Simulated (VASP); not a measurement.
# GdGa2 (P6/mmm) in VASP: single point with LDA

Aim: the single point of GdGa2 with LDA.

Everything below comes from runs of VASP 6.6.1. Logs are shortened: lines on timing, memory, paths and dates and some standing lists are left out, and cuts for length are marked.

## (1) The cell of the first run

The structure is hexagonal, space group P6/mmm (No. 191). Conventional cell: a = 4.223 Å, b = 4.223 Å, c = 4.137 Å, α = 90.00°, β = 90.00°, γ = 120.00°. Within 4.3 Å of Gd (site symmetry 6/mmm) lie 12 Ga at 3.20 Å and 8 Gd at 4.14 to 4.22 Å. Within 3.2 Å of Ga (site symmetry -6m2) lie 3 Ga at 2.44 Å and 6 Gd at 3.20 Å.

## (2) Single point, LDA, collinear spin, ferromagnetic start

Input file INCAR:

```
SYSTEM = GdGa2
PREC = Accurate
ENCUT = 520
EDIFF = 1E-7
ISMEAR = -1
SIGMA = 0.1
LREAL = .False.
LASPH = .True.
NELM = 150
ALGO = Normal
ISIF = 2
LWAVE = .False.
LCHARG = .False.
ISPIN = 2
MAGMOM = 7 0 0
LORBIT = 11
LMAXMIX = 6
GGA = CA
NBANDS = 33
```

Input file KPOINTS:

```
regular mesh
0
Gamma
  6 6 5
  0 0 0
```

Input file POSCAR:

```
GdGa2
1.0
    4.2230000000      0.0000000000      0.0000000000
   -2.1115000000      3.6572252800      0.0000000000
    0.0000000000      0.0000000000      4.1370000000
Gd Ga
1 2
Direct
    0.0000000000      0.0000000000      0.0000000000
    0.3333333338      0.6666666676      0.5000000000
    0.6666666662      0.3333333324      0.5000000000
```

Potentials or basis: VASP PAW PBE potentials, release 64 (Gd, Ga_d).

Run with:

```sh
$ cat potpaw_PBE.64/Gd/POTCAR potpaw_PBE.64/Ga_d/POTCAR > POTCAR
$ mpirun -np 1 vasp_std > vasp.out
```

OUTCAR:

```text
SYSTEM = GdGa2
   PREC = Accurate
   ENCUT = 520
   EDIFF = 1E-7
   ISMEAR = -1
   LREAL = .False.
   LASPH = .True.
   NELM = 150
   ISIF = 2
   ISPIN = 2
   LORBIT = 11
   GGA = CA

 ion  position               nearest neighbor table
   1  0.000  0.000  0.000-   3 3.20   3 3.20   2 3.20   3 3.20   2 3.20   3 3.20   2 3.20   2 3.20
                             3 3.20   3 3.20   2 3.20   2 3.20
   2  0.333  0.667  0.500-   3 2.44   3 2.44   3 2.44   1 3.20   1 3.20   1 3.20   1 3.20   1 3.20
                             1 3.20
   3  0.667  0.333  0.500-   2 2.44   2 2.44   2 2.44   1 3.20   1 3.20   1 3.20   1 3.20   1 3.20
                             1 3.20

  LATTYP: Found a hexagonal cell.
 ALAT       =     4.2230000000
 C/A-ratio  =     0.9796353303

  Lattice vectors:

 A1 = (   4.2230000000,   0.0000000000,   0.0000000000)
 A2 = (  -2.1115000000,   3.6572252800,   0.0000000000)
 A3 = (   0.0000000000,   0.0000000000,   4.1370000000)

Analysis of symmetry for initial positions (statically):
=====================================================================
 Subroutine PRICEL returns:
 Original cell was already a primitive cell.

 Routine SETGRP: Setting up the symmetry group for a
 hexagonal supercell.

 Subroutine GETGRP returns: Found 24 space group operations
 (whereof 24 operations were pure point group operations)
 out of a pool of 24 trial point group operations.

The static configuration has the point symmetry D_6h.

Analysis of symmetry for dynamics (positions and initial velocities):
=====================================================================
 Subroutine PRICEL returns:
 Original cell was already a primitive cell.

 Routine SETGRP: Setting up the symmetry group for a
 hexagonal supercell.

 Subroutine GETGRP returns: Found 24 space group operations
 (whereof 24 operations were pure point group operations)
 out of a pool of 24 trial point group operations.

The dynamic configuration has the point symmetry D_6h.

Analysis of structural, dynamic, and magnetic symmetry:
=====================================================================
 Subroutine PRICEL returns:
 Original cell was already a primitive cell.

 Routine SETGRP: Setting up the symmetry group for a
 hexagonal supercell.

 Subroutine GETGRP returns: Found 24 space group operations
 (whereof 24 operations were pure point group operations)
 out of a pool of 24 trial point group operations.

The overall configuration has the point symmetry D_6h.

 Subroutine INISYM returns: Found 24 space group operations
 (whereof 24 operations are pure point group operations),
 and found     1 'primitive' translations

----------------------------------------------------------------------------------------

                                     Primitive cell

  volume of cell :      63.8937

  direct lattice vectors                    reciprocal lattice vectors
     4.223000000  0.000000000  0.000000000     0.236798484  0.136715669  0.000000000
    -2.111500000  3.657225280  0.000000000     0.000000000  0.273431338  0.000000000
     0.000000000  0.000000000  4.137000000     0.000000000  0.000000000  0.241721054

  length of vectors
     4.223000000  4.223000000  4.137000000     0.273431338  0.273431338  0.241721054

  position of ions in fractional coordinates (direct lattice)
     0.000000000  0.000000000  0.000000000
     0.333333334  0.666666668  0.500000000
     0.666666666  0.333333332  0.500000000

  ion indices of the primitive-cell ions
   primitive index   ion index
                 1           1
                 2           2
                 3           3

----------------------------------------------------------------------------------------

 KPOINTS: regular mesh

Automatic generation of k-mesh.
 Grid dimensions read from file:
 generate k-points for:    6    6    5

 Generating k-lattice:

  Cartesian coordinates                     Fractional coordinates (reciprocal lattice)
     0.039466414  0.022785945  0.000000000     0.166666667  0.000000000  0.000000000
     0.000000000  0.045571890  0.000000000     0.000000000  0.166666667  0.000000000
     0.000000000  0.000000000  0.048344211     0.000000000  0.000000000  0.200000000

  Length of vectors
     0.045571890  0.045571890  0.048344211

  Shift w.r.t. Gamma in fractional coordinates (k-lattice)
     0.000000000  0.000000000  0.000000000

 Subroutine IBZKPT returns following result:
 ===========================================

 Found     21 irreducible k-points:

 Following reciprocal coordinates:
            Coordinates               Weight
  0.000000  0.000000  0.000000      1.000000
  0.166667  0.000000  0.000000      6.000000
  0.333333  0.000000  0.000000      6.000000
  0.500000 -0.000000  0.000000      3.000000
  0.166667  0.166667  0.000000      6.000000
  0.333333  0.166667  0.000000     12.000000
[... 13 lines left out ...]
  0.333333  0.166667  0.400000     24.000000
  0.333333  0.333333  0.400000      4.000000
   k-points           NKPTS =     21   k-points in BZ     NKDIM =     21   number of bands    NBANDS=     33
   number of dos      NEDOS =    301   number of ions     NIONS =      3
   total plane-waves  NPLWV =  32768
   dimension x,y,z NGX =    32 NGY =   32 NGZ =   32
   dimension x,y,z NGXF=    64 NGYF=   64 NGZF=   64
   ions per type =               1   2
   NGX,Y,Z   is equivalent  to a cutoff of  12.60, 12.60, 12.86 a.u.
   NGXF,Y,Z  is equivalent  to a cutoff of  25.19, 25.19, 25.72 a.u.
 SYSTEM =  GdGa2
   PREC   = accura    normal or accurate (medium, high low for compatibility)
   ISTART =      0    job   : 0-new  1-cont  2-samecut
   ICHARG =      2    charge: 1-file 2-atom 10-const
   ISPIN  =      2    spin polarized calculation?
   LNONCOLLINEAR =      F non collinear calculations
   LSORBIT =      F    spin-orbit coupling
   LASPH  =      T    aspherical Exc in radial PAW
   ENCUT  =  520.0 eV  38.22 Ry    6.18 a.u.   7.85  7.85  7.69*2*pi/ulx,y,z
   NELM   =    150;   NELMIN=  2; NELMDL= -5     # of ELM steps
   EDIFF  = 0.1E-06   stopping-criterion for ELM
   LREAL  =      F    real-space projection
   EDIFFG = 0.1E-05   stopping-criterion for IOM
   NSW    =      0    number of steps for IOM
   IBRION =     -1    ionic relax: 0-MD 1-quasi-New 2-CG
   NFREE  =      0    steps in history (QN), initial steepest desc. (CG)
   ISIF   =      2    stress and relaxation
   ISYM   =      2    0-nonsym 1-usesym 2-fastsym
   POTIM  = 0.5000    time-step for ionic-motion
   TEBEG  =    0.0;   TEEND  =   0.0 temperature during run
   PSTRESS=    0.0 pullay stress
   NELECT =      44.0000    total number of electrons
   NUPDOWN=      -1.0000    fix difference up-down
   EMIN   =  10.00;   EMAX   =-10.00  energy-range for DOS
   EFERMI =   0.00;   METHOD = LEGACY
   ISMEAR =    -1;   SIGMA  =   0.10  broadening in eV -4-tet -1-fermi 0-gaus
   EFERMI_NEDOS =   21; number of points for ismear=-14 and -15
   IALGO  =     38    algorithm
   IMIX   =      4    mixing-type and parameters
     AMIX     =   0.40;   BMIX     =  1.00
     AMIX_MAG =   1.60;   BMIX_MAG =  1.00
  volume/ion in A,a.u.               =      21.30       143.73
  Fermi-wavevector in a.u.,A,eV,Ry     =   1.445683  2.731944 28.436151  2.089998
  Thomas-Fermi vector in A             =   2.563837
   LORBIT       =     11    0 simple, 1 ext, 2 COOP (PROOUT), +10 PAW based schemes
   GGA     = CA    functional components
   LHFCALC =     F    Hartree Fock is set to
   AEXX    =    0.0000 exact exchange contribution
   IVDW    =     0    specifies the selected vdW correction
   LEPSILON=     F    determine dielectric tensor
   LRPA    =     F    only Hartree local field effects (RPA)
 spin polarized calculation
  energy-cutoff  :      520.00
  volume of cell :       63.89
 maximum number of plane-waves:      1740
 NGX is ok and might be reduce to    32
   NGX = 15   NGY = 15   NGZ = 15

 number of electron      44.0000006 magnetization       7.1138762

 Free energy of the ion-electron system (eV)
  ---------------------------------------------------
  ext. energy  EPLUGINS =         0.00000000
  ---------------------------------------------------
  free energy    TOTEN  =       -21.09584952 eV

  energy without entropy =      -21.02524257  energy(sigma->0) =      -21.06054605

 E-fermi :   4.3114     XC(G=0): -11.2712

 val. band max:        4.2931990701   @ k =   0.3333   0.0000   0.2000
 cond. band min:       4.3747566838   @ k =   0.1667   0.1667   0.4000
 fundamental gap:      0.0815576138
 Fermi energy:         4.3113806680

 spin component 1

 k-point     1 :       0.0000    0.0000    0.0000
  band No.  band energies     occupation
      1     -40.2002      1.00000
      2     -17.7834      1.00000
      3     -17.7090      1.00000
      4     -17.7090      1.00000
      5     -10.4010      1.00000
      6     -10.3213      1.00000
[... 25 lines left out ...]
     32       8.9906      0.00000
     33       9.3404      0.00000
[... 688 lines left out ...]
      2     -17.8705      1.00000
      3     -17.7864      1.00000
      4     -17.7864      1.00000
      5     -10.5959      1.00000
      6     -10.3826      1.00000
[... 25 lines left out ...]
     32       9.2045      0.00000
     33      12.5300      0.00000
 Fermi energy:         4.3113806680

 spin component 2

 k-point     1 :       0.0000    0.0000    0.0000
  band No.  band energies     occupation
      1     -37.3466      1.00000
      2     -15.6977      1.00000
      3     -15.6062      1.00000
      4     -15.6062      1.00000
      5     -10.4006      1.00000
      6     -10.3242      1.00000
[... 25 lines left out ...]
     32       9.4761      0.00000
     33       9.9476      0.00000
[... 689 lines left out ...]
      3     -15.7098      1.00000
      4     -15.7098      1.00000
      5     -10.5938      1.00000
      6     -10.3845      1.00000
[... 25 lines left out ...]
     32      10.0209      0.00000
     33      12.8839      0.00000

------------------------ aborting loop because EDIFF is reached ----------------------------------------

  FORCE on cell =-STRESS in cart. coord.  units (eV):
  Direction    XX          YY          ZZ          XY          YZ          ZX
  --------------------------------------------------------------------------------------
  -------------------------------------------------------------------------------------
  Total       -1.9681656     -1.9681656     -1.6718871      0.0000000      0.0000000      0.0000000
  in kB      -49.3530395    -49.3530395    -41.9236616      0.0000000      0.0000000      0.0000000
  external PRESSURE =     -46.8765802 kB  Pullay stress =       0.0000000 kB

 VOLUME and BASIS-vectors are now :
 -----------------------------------------------------------------------------
  energy-cutoff  :      520.00
  volume of cell :       63.89
      direct lattice vectors                 reciprocal lattice vectors
     4.223000000  0.000000000  0.000000000     0.236798484  0.136715669  0.000000000
    -2.111500000  3.657225280  0.000000000     0.000000000  0.273431338  0.000000000
     0.000000000  0.000000000  4.137000000     0.000000000  0.000000000  0.241721054

 POSITION                                       TOTAL-FORCE (eV/Angst)
 -----------------------------------------------------------------------------------
      0.00000      0.00000      0.00000         0.000000      0.000000     -0.000000
      0.00000      2.43815      2.06850         0.000000      0.000000     -0.000000
      2.11150      1.21908      2.06850        -0.000000     -0.000000      0.000000
 -----------------------------------------------------------------------------------
    total drift:                                0.000000     -0.000000      0.000000

  FREE ENERGIE OF THE ION-ELECTRON SYSTEM (eV)
  ---------------------------------------------------
  free  energy   TOTEN  =       -21.0958495239 eV

  energy  without entropy=      -21.0252425722  energy(sigma->0) =      -21.06054605

 total charge

# of ion       s       p       d       f       tot
--------------------------------------------------
    1        2.018   5.569   0.530   7.037  15.155
    2        0.908   0.905   9.951   0.000  11.765
    3        0.908   0.905   9.951   0.000  11.765
--------------------------------------------------
tot          3.834   7.379  20.433   7.037  38.684

 magnetization (x)

# of ion       s       p       d       f       tot
--------------------------------------------------
    1       -0.003  -0.059   0.109   6.755   6.801
    2       -0.009  -0.003   0.004   0.000  -0.008
    3       -0.009  -0.003   0.004   0.000  -0.008
--------------------------------------------------
tot         -0.021  -0.065   0.116   6.755   6.785
```

Wall time 6.2 min (1 thread of Intel Xeon 8259CL, shared host); peak memory 0.19 GiB.

Results:

| Quantity | Value |
| --- | --- |
| Free energy | -21.0958 eV |
| Pressure | -4.7 GPa |
| Net moment | 7.11 μB per cell |
| Site moments | Gd +6.80; Ga -0.01 μB |
| Valence electrons inside the program's atomic spheres | Gd 15.15; Ga 11.77 |

Caveat: the cell stands under tension; the PAW data sets were made with another functional, which shifts forces and pressure a little; spin-orbit coupling is left out, which moves the levels of the heavy elements; semilocal functionals describe open f shells poorly, which spoils levels, moments and volumes.
